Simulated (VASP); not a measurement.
The system is BaNaH6Ir.

```
Ir Ba Na H
1.0
     5.54732    0.00000    0.00000
     2.77366    4.80412    0.00000
     2.77366    1.60137    4.52937
Ir Ba Na H
1 1 1 6
Cartesian
  0.0000 0.0000 0.0000
  2.7737 1.6014 1.1323
  8.3210 4.8041 3.3970
  7.1282 2.2901 3.5554
  7.1282 4.1154 0.9739
  5.5473 5.0281 3.5554
  3.9665 4.1154 0.9739
  3.9665 2.2901 3.5554
  5.5473 1.3774 0.9739
```

The cell comes from a database or a generator and needn't be the stable form of this composition.

| Quantity | Value |
| --- | --- |
| Program | VASP 6.6.1 |
| Task | relaxation of cell and atoms |
| Functional | PBEsol |
| Potentials or basis | VASP PAW PBE potentials, release 64 (Ir, Ba_sv, Na_pv, H) |
| Cutoff | 600 eV |
| k mesh | 6 × 6 × 6 |
| Occupations | gaussian, width 0.01 eV |
| Spin | no spin polarisation |

At the start: pressure -1.7 GPa; volume 13.41 Å³/atom.

Problem. Where does the relaxation end?

Solution. Over 5 steps the energy falls by 2.5 meV/atom and the volume is 12.87 Å³/atom (-4.0 %); space group F-43m (No. 216, to 0.05 Å).

The path:
```
step  energy change (eV)  largest force (eV/Å)  pressure (GPa)  volume (Å³)
   1              0.0000                0.0837           -1.73       120.71
   2             -0.0139                0.1415           -0.10       118.20
   3             -0.0139                0.1280           -0.21       118.35
   4             -0.0183                0.0924           -0.15       117.64
   5             -0.0229                0.0046            0.03       115.85
```

Final structure:
```cif
data_structure
_symmetry_space_group_name_H-M 'P 1'
_symmetry_Int_Tables_number 1
_cell_length_a 5.4718
_cell_length_b 5.4718
_cell_length_c 5.4718
_cell_angle_alpha 60.000
_cell_angle_beta 60.000
_cell_angle_gamma 60.000
_cell_volume 115.85
loop_
_atom_site_label
_atom_site_type_symbol
_atom_site_fract_x
_atom_site_fract_y
_atom_site_fract_z
_atom_site_occupancy
Ir1 Ir 0.00000 0.00000 0.00000 1
Ba1 Ba 0.25000 0.25000 0.25000 1
Na1 Na 0.75000 0.75000 0.75000 1
H1 H 0.78299 0.21701 0.78299 1
H2 H 0.78299 0.78299 0.21701 1
H3 H 0.21701 0.78299 0.78299 1
H4 H 0.21701 0.78299 0.21701 1
H5 H 0.21701 0.21701 0.78299 1
H6 H 0.78299 0.21701 0.21701 1
```

Caveat: the PAW data sets were made with another functional, which shifts forces and pressure a little.

Run time: the PBEsol cell relaxation behind this (9 atoms in its input) took 2.8 min of wall time on one MPI rank of Intel Xeon Platinum 8488C (Sapphire Rapids). The host was shared with other jobs, which can slow a run.
